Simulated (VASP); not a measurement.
# Lattice of Zr2Ir across functionals and dispersion corrections, part 3 of 3

Aim: relax Zr2Ir with several functionals and dispersion schemes, and compare the cells. The start is a computed cell from the Materials Project.

VASP 6.6.1, plane waves and PAW; the level of theory is named at each step.

Still holding for the runs below: The k-mesh is coarse for a metal.

So far. Step 3 (Relaxation with PBEsol): It ends at 19.67 Å³/atom, -3.6 % from the start, with 0.04 GPa left. The conventional cell has a = 6.458 and c = 5.661 Å. Step 4 (Relaxation with r2SCAN): It ends at 20.41 Å³/atom, under 0.05 % from the start, with -0.04 GPa left. The conventional cell has a = 6.505 and c = 5.787 Å.

## (5) Relaxation with r2SCAN + rVV10

This step: r2SCAN with rVV10; plane waves and PAW (Zr_sv, Ir) (VASP 6.6.1).

LUSE_VDW switches on a nonlocal correlation term for dispersion.

File INCAR:

```
SYSTEM = Zr2Ir
PREC = Accurate
ENCUT = 520
EDIFF = 1E-06
NELM = 100
ISMEAR = -1
SIGMA = 0.05
LREAL = .FALSE.
ALGO = Normal
METAGGA = R2SCAN
LUSE_VDW = .TRUE.
IVDW_NL = 2
BPARAM = 11.95
CPARAM = 0.0093
LASPH = .TRUE.
NBANDS = 40
LORBIT = 11
LWAVE = .FALSE.
LCHARG = .FALSE.
KPAR = 4
IBRION = 2
NSW = 60
ISIF = 3
EDIFFG = -0.01
```

File POSCAR:

```
Zr2Ir
1.0
   -3.2508875500      3.2508875500      2.8968374800
    3.2508875500     -3.2508875500      2.8968374800
    3.2508875500      3.2508875500     -2.8968374800
Zr Ir
4 2
Direct
    0.6739740600      0.1739740600      0.8479481200
    0.3260259400      0.8260259400      0.1520518800
    0.8260259400      0.6739740600      0.5000000000
    0.1739740600      0.3260259400      0.5000000000
    0.7500000000      0.7500000000      0.0000000000
    0.2500000000      0.2500000000      0.0000000000
```

File KPOINTS:

```
Automatic mesh
0
Gamma
6 6 6
0 0 0
```

The projector-augmented-wave data sets are Zr_sv and Ir (PBE family, release 64).

Launch:

```bash
> mpirun -np 4 vasp_std
```

Log:

```text
[banner, memory and clock lines left out]
running    4 mpi-ranks, on    1 nodes
[...]
|                                                                             |
|               ----> ADVICE to this user running VASP <----                  |
|                                                                             |
|     You have switched on vdW-DFT.                                           |
|     This routine was written and supplied by Jiri Klimes. We recommend      |
|     that you carefully read and cite the following publications:            |
|       J. Klimes, D.R. Bowler, A. Michelides                                 |
|          J. Phys.: Cond Matt. 22 022201 (2010)                              |
|       J. Klimes, D.R. Bowler, A. Michelides                                 |
|          Phys. Rev. B. 83, 195131 (2011)                                    |
|     and references therein.                                                 |
|                                                                             |

[...]
Total rVV10 correction in eV:      1.1903159    72.5947398
DAV:  15    -0.199122901059E+03   -0.93985E-06   -0.69288E-07  1848   0.525E-03
Total rVV10 correction in eV:      1.1903256    72.5947398
Total rVV10 correction in eV:      1.1903256    72.5947398
Total rVV10 correction in eV:      1.1903256    72.5947398
Total rVV10 correction in eV:      1.1903256    72.5947398
Total rVV10 correction in eV:      1.1903180    72.5947398
Total rVV10 correction in eV:      1.1903180    72.5947398
Total rVV10 correction in eV:      1.1903180    72.5947398
Total rVV10 correction in eV:      1.1903180    72.5947398
   1 F= -.19912290E+03 E0= -.19909820E+03  d E =-.199123E+03
[... from here on, the cycles between the ionic steps are left out ...]
   2 F= -.19911538E+03 E0= -.19909091E+03  d E =0.751706E-02
   3 F= -.19912584E+03 E0= -.19910121E+03  d E =-.293716E-02
   4 F= -.19912636E+03 E0= -.19910146E+03  d E =-.520721E-03
   5 F= -.19912666E+03 E0= -.19910151E+03  d E =-.822331E-03
   6 F= -.19912678E+03 E0= -.19910110E+03  d E =-.944550E-03
   7 F= -.19912681E+03 E0= -.19910128E+03  d E =-.976626E-03
   8 F= -.19912690E+03 E0= -.19910129E+03  d E =-.884287E-04
   9 F= -.19912692E+03 E0= -.19910132E+03  d E =-.102195E-03
[...]
reached required accuracy - stopping structural energy minimisation
```

Wall time 26 min (4 MPI ranks of Intel Xeon Platinum 8488C (Sapphire Rapids), shared host); peak memory 2.3 GiB.

From OUTCAR (step 5):

```text
  Total       -0.0510874     -0.0510874     -0.0403597      0.0000000      0.0000000      0.0000000
  in kB       -0.6738855     -0.6738855     -0.5323787      0.0000000      0.0000000      0.0000000
  external PRESSURE =      -0.6267166 kB  Pullay stress =       0.0000000 kB

 POSITION                                       TOTAL-FORCE (eV/Angst)
 -----------------------------------------------------------------------------------
      1.12274      4.36824      0.00000         0.001526      0.001526     -0.000000
      2.12277     -1.12274      2.88279        -0.001526     -0.001526      0.000000
      1.12274      2.12277      2.88279         0.001526     -0.001526     -0.000000
      2.12277      1.12274      0.00000        -0.001526      0.001526     -0.000000
      0.00000      0.00000      4.32418         0.000000     -0.000000     -0.000000
      0.00000      0.00000      1.44139         0.000000     -0.000000     -0.000000
 -----------------------------------------------------------------------------------
    total drift:                                0.000000     -0.000000      0.000000

  FREE ENERGIE OF THE ION-ELECTRON SYSTEM (eV)
  ---------------------------------------------------
  free  energy   TOTEN  =      -199.1269170391 eV

  energy  without entropy=     -199.0757233694  energy(sigma->0) =     -199.10132020

[... 2 parts as in an earlier step ...]

[... 2 further parts left out ...]
[key lines of the parts left out:]
E-fermi :   9.1171
```

Relaxation path:

```
step  energy less that of the first step (eV)  largest force (eV/Å)  pressure (GPa)  volume (Å³)
   1                                   0.0000                0.0139           -1.07       122.46
   2                                   0.0075                0.1325            2.20       120.05
   3                                  -0.0029                0.0538            0.02       121.61
   4                                  -0.0035                0.0415            0.02       121.57
   5                                  -0.0038                0.0315            0.02       121.52
   6                                  -0.0039                0.0074           -0.02       121.44
   7                                  -0.0039                0.0129            0.01       121.46
   8                                  -0.0040                0.0063           -0.08       121.46
   9                                  -0.0040                0.0022           -0.06       121.46
```

```
conventional cell, symmetrised  before  after  change
                         a (Å)   6.502  6.491  -0.2 %
                         b (Å)   6.502  6.491  -0.2 %
                         c (Å)   5.794  5.766  -0.5 %
              volume (Å³/atom)   20.41  20.24  -0.8 %
```

The relaxed structure:

```
Zr Ir
1.0
    -3.24551    3.24551    2.88279
     3.24551   -3.24551    2.88279
     3.24551    3.24551   -2.88279
Zr Ir
4 2
Direct
  0.67297 0.17297 0.84594
  0.32703 0.82703 0.15406
  0.82703 0.67297 0.50000
  0.17297 0.32703 0.50000
  0.75000 0.75000 0.00000
  0.25000 0.25000 0.00000
```

It ends at 20.24 Å³/atom, -0.8 % from the start, with -0.06 GPa left. The conventional cell has a = 6.491 and c = 5.766 Å. Against plain r2SCAN, the dispersion term moves a by -0.2 % and c by -0.4 %.

## (6) Relaxation with optB88-vdW

This step: optB88-vdW; plane waves and PAW (Zr_sv, Ir) (VASP 6.6.1).

optB88-vdW pairs nonlocal correlation with a B88-type exchange refitted to the binding of molecular dimers.

INCAR, as its differences from that of step 5:

```diff
@@ -9,7 +9,7 @@
 ALGO = Normal
-METAGGA = R2SCAN
+GGA = BO
+AGGAC = 0
 LUSE_VDW = .TRUE.
-IVDW_NL = 2
-BPARAM = 11.95
-CPARAM = 0.0093
+PARAM1 = 0.1833333333
+PARAM2 = 0.22
 LASPH = .TRUE.
```

POSCAR is that of step 5.

KPOINTS is that of step 5.

Launch:

```bash
> mpirun -np 4 vasp_std
```

Log:

```text
[banner, memory and clock lines left out]
running    4 mpi-ranks, on    1 nodes
[...]
[... a notice as in an earlier step ...]

 [... a notice as in an earlier step ...]

 LDA part: xc-table for (Slater+PW92), standard interpolation
 POSCAR, INCAR and KPOINTS ok, starting setup
[...]
entering main loop
       N       E                     dE             d eps       ncg     rms          rms(c)
DAV:   1     0.793435544802E+03    0.79344E+03   -0.33163E+04  2400   0.165E+03
DAV:   2     0.336087470608E+02   -0.75983E+03   -0.73613E+03  2528   0.509E+02
DAV:   3    -0.349044353484E+02   -0.68513E+02   -0.65937E+02  3864   0.127E+02
DAV:   4    -0.418188089977E+02   -0.69144E+01   -0.68025E+01  3704   0.356E+01
[...]
DAV:  12    -0.397291844496E+02   -0.90677E-05   -0.93128E-05  3176   0.582E-02    0.111E-02
DAV:  13    -0.397291823543E+02    0.20954E-05   -0.12422E-05  3360   0.222E-02    0.529E-03
DAV:  14    -0.397291818700E+02    0.48431E-06   -0.82197E-07  1944   0.722E-03
   1 F= -.39729182E+02 E0= -.39701662E+02  d E =-.397292E+02
[... from here on, the cycles between the ionic steps are left out ...]
   2 F= -.39733764E+02 E0= -.39704823E+02  d E =-.458233E-02
   3 F= -.39734065E+02 E0= -.39705417E+02  d E =-.488341E-02
   4 F= -.39739077E+02 E0= -.39709597E+02  d E =-.501171E-02
   5 F= -.39746334E+02 E0= -.39714518E+02  d E =-.122684E-01
   6 F= -.39746412E+02 E0= -.39714403E+02  d E =-.123466E-01
   7 F= -.39747821E+02 E0= -.39715412E+02  d E =-.140965E-02
   8 F= -.39748195E+02 E0= -.39715506E+02  d E =-.178363E-02
[...]
reached required accuracy - stopping structural energy minimisation
```

Wall time 19 min (4 MPI ranks); peak memory 2.6 GiB; 72 min of CPU time.

OUTCAR, selected parts (step 6):

```text
  Total        0.0012822      0.0012822      0.0163657      0.0000000     -0.0000000     -0.0000000
  in kB        0.0168703      0.0168703      0.2153238      0.0000000     -0.0000000     -0.0000000
  external PRESSURE =       0.0830215 kB  Pullay stress =       0.0000000 kB

 POSITION                                       TOTAL-FORCE (eV/Angst)
 -----------------------------------------------------------------------------------
      1.10067      4.35550     -0.00000        -0.003202     -0.003202     -0.000000
      2.15415     -1.10067      2.87368         0.003202      0.003202      0.000000
      1.10067      2.15415      2.87368        -0.003202      0.003202      0.000000
      2.15415      1.10067     -0.00000         0.003202     -0.003202      0.000000
      3.25482      3.25482      1.43684         0.000000     -0.000000      0.000000
      3.25482      3.25482     -1.43684         0.000000     -0.000000      0.000000
 -----------------------------------------------------------------------------------
    total drift:                                0.000000      0.000000     -0.000000

  FREE ENERGIE OF THE ION-ELECTRON SYSTEM (eV)
  ---------------------------------------------------
  free  energy   TOTEN  =       -39.7481954660 eV

  energy  without entropy=      -39.6828157399  energy(sigma->0) =      -39.71550560

[... 2 parts as in an earlier step ...]

[... 2 further parts left out ...]
[key lines of the parts left out:]
E-fermi :   8.9721
```

It ends at 20.30 Å³/atom, -0.6 % from the start, with 0.01 GPa left. The conventional cell has a = 6.510 and c = 5.747 Å.

## (7) Relaxation with AM05

This step: AM05; plane waves and PAW (Zr_sv, Ir) (VASP 6.6.1).

AM05 is built from the electron gas and the surface model, and does well on lattice constants.

INCAR, as its differences from that of step 6:

```diff
@@ -9,9 +9,5 @@
 ALGO = Normal
-GGA = BO
-AGGAC = 0
-LUSE_VDW = .TRUE.
-PARAM1 = 0.1833333333
-PARAM2 = 0.22
+GGA = AM
+NBANDS = 40
 LASPH = .TRUE.
-NBANDS = 40
 LORBIT = 11
```

POSCAR is that of step 6.

KPOINTS is that of step 6.

Launch:

```bash
> mpirun -np 4 vasp_std
```

Log:

```text
[... set-up lines as in an earlier step ...]
 entering main loop
       N       E                     dE             d eps       ncg     rms          rms(c)
DAV:   1     0.771720535477E+03    0.77172E+03   -0.33063E+04  2400   0.165E+03
DAV:   2     0.148989893248E+02   -0.75682E+03   -0.73327E+03  2528   0.507E+02
DAV:   3    -0.540452992222E+02   -0.68944E+02   -0.66309E+02  3856   0.128E+02
DAV:   4    -0.609701111161E+02   -0.69248E+01   -0.68206E+01  3704   0.356E+01
[...]
DAV:  12    -0.583420591942E+02   -0.86303E-05   -0.77084E-05  3504   0.477E-02    0.164E-02
DAV:  13    -0.583420617907E+02   -0.25965E-05   -0.98640E-06  3360   0.227E-02    0.351E-03
DAV:  14    -0.583420612466E+02    0.54410E-06   -0.65200E-07  1880   0.531E-03
   1 F= -.58342061E+02 E0= -.58314987E+02  d E =-.583421E+02
[... from here on, the cycles between the ionic steps are left out ...]
   2 F= -.58181283E+02 E0= -.58155103E+02  d E =0.160779E+00
   3 F= -.58404004E+02 E0= -.58377424E+02  d E =-.619427E-01
   4 F= -.58404026E+02 E0= -.58377456E+02  d E =-.619651E-01
   5 F= -.58414172E+02 E0= -.58386144E+02  d E =-.101453E-01
   6 F= -.58420675E+02 E0= -.58390416E+02  d E =-.166489E-01
   7 F= -.58427061E+02 E0= -.58395891E+02  d E =-.638600E-02
   8 F= -.58427579E+02 E0= -.58396158E+02  d E =-.690409E-02
   9 F= -.58427450E+02 E0= -.58396047E+02  d E =0.129111E-03
  10 F= -.58427634E+02 E0= -.58396218E+02  d E =-.547758E-04
  11 F= -.58427633E+02 E0= -.58396218E+02  d E =-.541839E-04
  12 F= -.58427619E+02 E0= -.58396200E+02  d E =-.395976E-04
  13 F= -.58427631E+02 E0= -.58396214E+02  d E =-.515390E-04
  14 F= -.58427632E+02 E0= -.58396214E+02  d E =-.528215E-04
  15 F= -.58427632E+02 E0= -.58396217E+02  d E =-.529262E-04
[...]
reached required accuracy - stopping structural energy minimisation
```

The job ended after 9.6 min (4 MPI ranks; peak memory 1.3 GiB).

From OUTCAR (step 7):

```text
  Total        0.0442684      0.0442684     -0.0573887      0.0000000      0.0000000      0.0000000
  in kB        0.6027578      0.6027578     -0.7814039      0.0000000      0.0000000      0.0000000
  external PRESSURE =       0.1413706 kB  Pullay stress =       0.0000000 kB

 POSITION                                       TOTAL-FORCE (eV/Angst)
 -----------------------------------------------------------------------------------
      1.09212      4.32018      0.00000        -0.002944     -0.002944     -0.000000
      2.13595     -1.09212      2.82303         0.002944      0.002944      0.000000
      1.09212      2.13595      2.82303        -0.002944      0.002944      0.000000
      2.13595      1.09212      0.00000         0.002944     -0.002944      0.000000
      0.00000      0.00000      4.23455        -0.000000      0.000000      0.000000
      0.00000      0.00000      1.41152        -0.000000      0.000000      0.000000
 -----------------------------------------------------------------------------------
    total drift:                                0.000000      0.000000     -0.000000

  FREE ENERGIE OF THE ION-ELECTRON SYSTEM (eV)
  ---------------------------------------------------
  free  energy   TOTEN  =       -58.4276322100 eV

  energy  without entropy=      -58.3648021175  energy(sigma->0) =      -58.39621716

[... 2 parts as in an earlier step ...]

[... 2 further parts left out ...]
[key lines of the parts left out:]
E-fermi :   9.2971
```

It ends at 19.61 Å³/atom, -3.9 % from the start, with 0.01 GPa left. The conventional cell has a = 6.456 and c = 5.646 Å.

## (8) Relaxation with SCAN

This step: SCAN; plane waves and PAW (Zr_sv, Ir) (VASP 6.6.1).

SCAN adds the kinetic-energy density; it is numerically more delicate than r2SCAN.

INCAR, as its differences from that of step 7:

```diff
@@ -9,5 +9,5 @@
 ALGO = Normal
-GGA = AM
+METAGGA = SCAN
+LASPH = .TRUE.
 NBANDS = 40
-LASPH = .TRUE.
 LORBIT = 11
```

POSCAR is that of step 7.

KPOINTS is that of step 7.

Launch:

```bash
> mpirun -np 4 vasp_std
```

Log:

```text
[... set-up lines as in an earlier step ...]
 entering main loop
       N       E                     dE             d eps       ncg     rms          rms(c)
DAV:   1     0.571262052082E+03    0.57126E+03   -0.34126E+04  2400   0.170E+03
DAV:   2    -0.213069369983E+03   -0.78433E+03   -0.75861E+03  2528   0.531E+02
DAV:   3    -0.288111884432E+03   -0.75043E+02   -0.72150E+02  3944   0.131E+02
DAV:   4    -0.298663104658E+03   -0.10551E+02   -0.10401E+02  3832   0.407E+01
[...]
DAV:  16    -0.270620235913E+03   -0.47900E-07   -0.41733E-05  2848   0.399E-02    0.371E-03
DAV:  17    -0.270620236349E+03   -0.43613E-06   -0.17793E-05  2440   0.240E-02    0.138E-03
DAV:  18    -0.270620236976E+03   -0.62695E-06   -0.51093E-06  2344   0.128E-02
   1 F= -.27062024E+03 E0= -.27059523E+03  d E =-.270620E+03
[... from here on, the cycles between the ionic steps are left out ...]
   2 F= -.27054724E+03 E0= -.27052348E+03  d E =0.729923E-01
   3 F= -.27064319E+03 E0= -.27061857E+03  d E =-.229483E-01
   4 F= -.27064319E+03 E0= -.27061858E+03  d E =-.229529E-01
   5 F= -.27064444E+03 E0= -.27061956E+03  d E =-.125043E-02
   6 F= -.27064444E+03 E0= -.27061955E+03  d E =-.125073E-02
   7 F= -.27064452E+03 E0= -.27061955E+03  d E =-.812482E-04
   8 F= -.27064456E+03 E0= -.27061953E+03  d E =-.115973E-03
[...]
reached required accuracy - stopping structural energy minimisation
```

Elapsed: 16 min, on 4 MPI ranks; peak memory 1.4 GiB; 61 min of CPU time.

Parts of OUTCAR (step 8):

```text
  Total       -0.0469303     -0.0469303     -0.0497146      0.0000000      0.0000000      0.0000000
  in kB       -0.6253832     -0.6253832     -0.6624862      0.0000000      0.0000000      0.0000000
  external PRESSURE =      -0.6377509 kB  Pullay stress =       0.0000000 kB

 POSITION                                       TOTAL-FORCE (eV/Angst)
 -----------------------------------------------------------------------------------
      1.12712      4.36698      0.00000        -0.006182     -0.006182      0.000000
      2.11274     -1.12712      2.86355         0.006182      0.006182     -0.000000
      1.12712      2.11274      2.86355        -0.006182      0.006182     -0.000000
      2.11274      1.12712      0.00000         0.006182     -0.006182      0.000000
      0.00000      0.00000      4.29533         0.000000      0.000000      0.000000
      0.00000      0.00000      1.43178         0.000000      0.000000      0.000000
 -----------------------------------------------------------------------------------
    total drift:                                0.000000      0.000000     -0.000000

  FREE ENERGIE OF THE ION-ELECTRON SYSTEM (eV)
  ---------------------------------------------------
  free  energy   TOTEN  =      -270.6445566033 eV

  energy  without entropy=     -270.5944960191  energy(sigma->0) =     -270.61952631

[... 2 parts as in an earlier step ...]

[... 2 further parts left out ...]
[key lines of the parts left out:]
E-fermi :   9.1688
```

It ends at 20.04 Å³/atom, -1.8 % from the start, with -0.06 GPa left. The conventional cell has a = 6.480 and c = 5.727 Å.

## (9) The cells as a table

This step: relaxed cells at several levels; plane waves and PAW (VASP 6.6.1).

Derived from the runs above.

Lengths are those of the conventional cell; cost is the wall time of each run, as given at its step, times its ranks, without the set-up around it. Results by level, by row:

```
         level  volume (Å³/atom)  change from the start (%)  a (Å)  c (Å)  cost (core minutes)
           LDA             19.26                       -5.6  6.423  5.602                   33
        PBEsol             19.67                       -3.6  6.458  5.661                 27.2
        r2SCAN             20.41                          0  6.505  5.787                 30.9
r2SCAN + rVV10             20.24                       -0.8  6.491  5.766                  106
    optB88-vdW              20.3                       -0.6   6.51  5.747                 74.3
          AM05             19.61                       -3.9  6.456  5.646                 38.3
          SCAN             20.04                       -1.8   6.48  5.727                 62.6
```

## (10) What came out

| Item | Value |
| --- | --- |
| volume, LDA | 19.26 Å³/atom |
| volume, PBEsol | 19.67 Å³/atom |
| volume, r2SCAN | 20.41 Å³/atom |
| volume, r2SCAN + rVV10 | 20.24 Å³/atom |
| volume, optB88-vdW | 20.30 Å³/atom |
| volume, AM05 | 19.61 Å³/atom |
| volume, SCAN | 20.04 Å³/atom |

**Reading.** For Zr2Ir the levels give volumes between 19.26 Å³/atom (LDA) and 20.41 Å³/atom (r2SCAN), a spread of 6.0 %, while the cost of the finished runs spans a factor of 3.9. The costs hold the number of ionic steps as well as the price of the functional. Adding rVV10 to r2SCAN changes the volume by -0.8 % (a by -0.2 % and c by -0.4 %). Within 0.02 Å all end in space group I4/mcm; the runs can't lower the symmetry of the start. The k-sampling is coarse for a metal, so the Fermi level, pressures and the shape of the cell carry errors. Spin-orbit coupling is left out. Each is a single relaxation on the plane waves of the start cell, so larger changes of volume carry a basis-set error that was not tested here. Zero-point and thermal expansion are not included.

[Lines on the potential files, build, host, timing and source positions are cut from VASP's logs without a mark.]

[Logs are printed without paths, hosts, clocks, repeated set-up lines and the standing remarks that a program may print on its own settings, such as how far it seeks lower states.]

[Hosts, paths, dates, database ids (printed as entryN), source tags and the programs' standing remarks are cut or masked in the printed files.]

[A measured line is paired with the nearest computed mode of its activity, which favours agreement.]

[In band tables of VASP the shares of atoms and orbitals are scaled to a sum of 1 inside the atoms' spheres.]
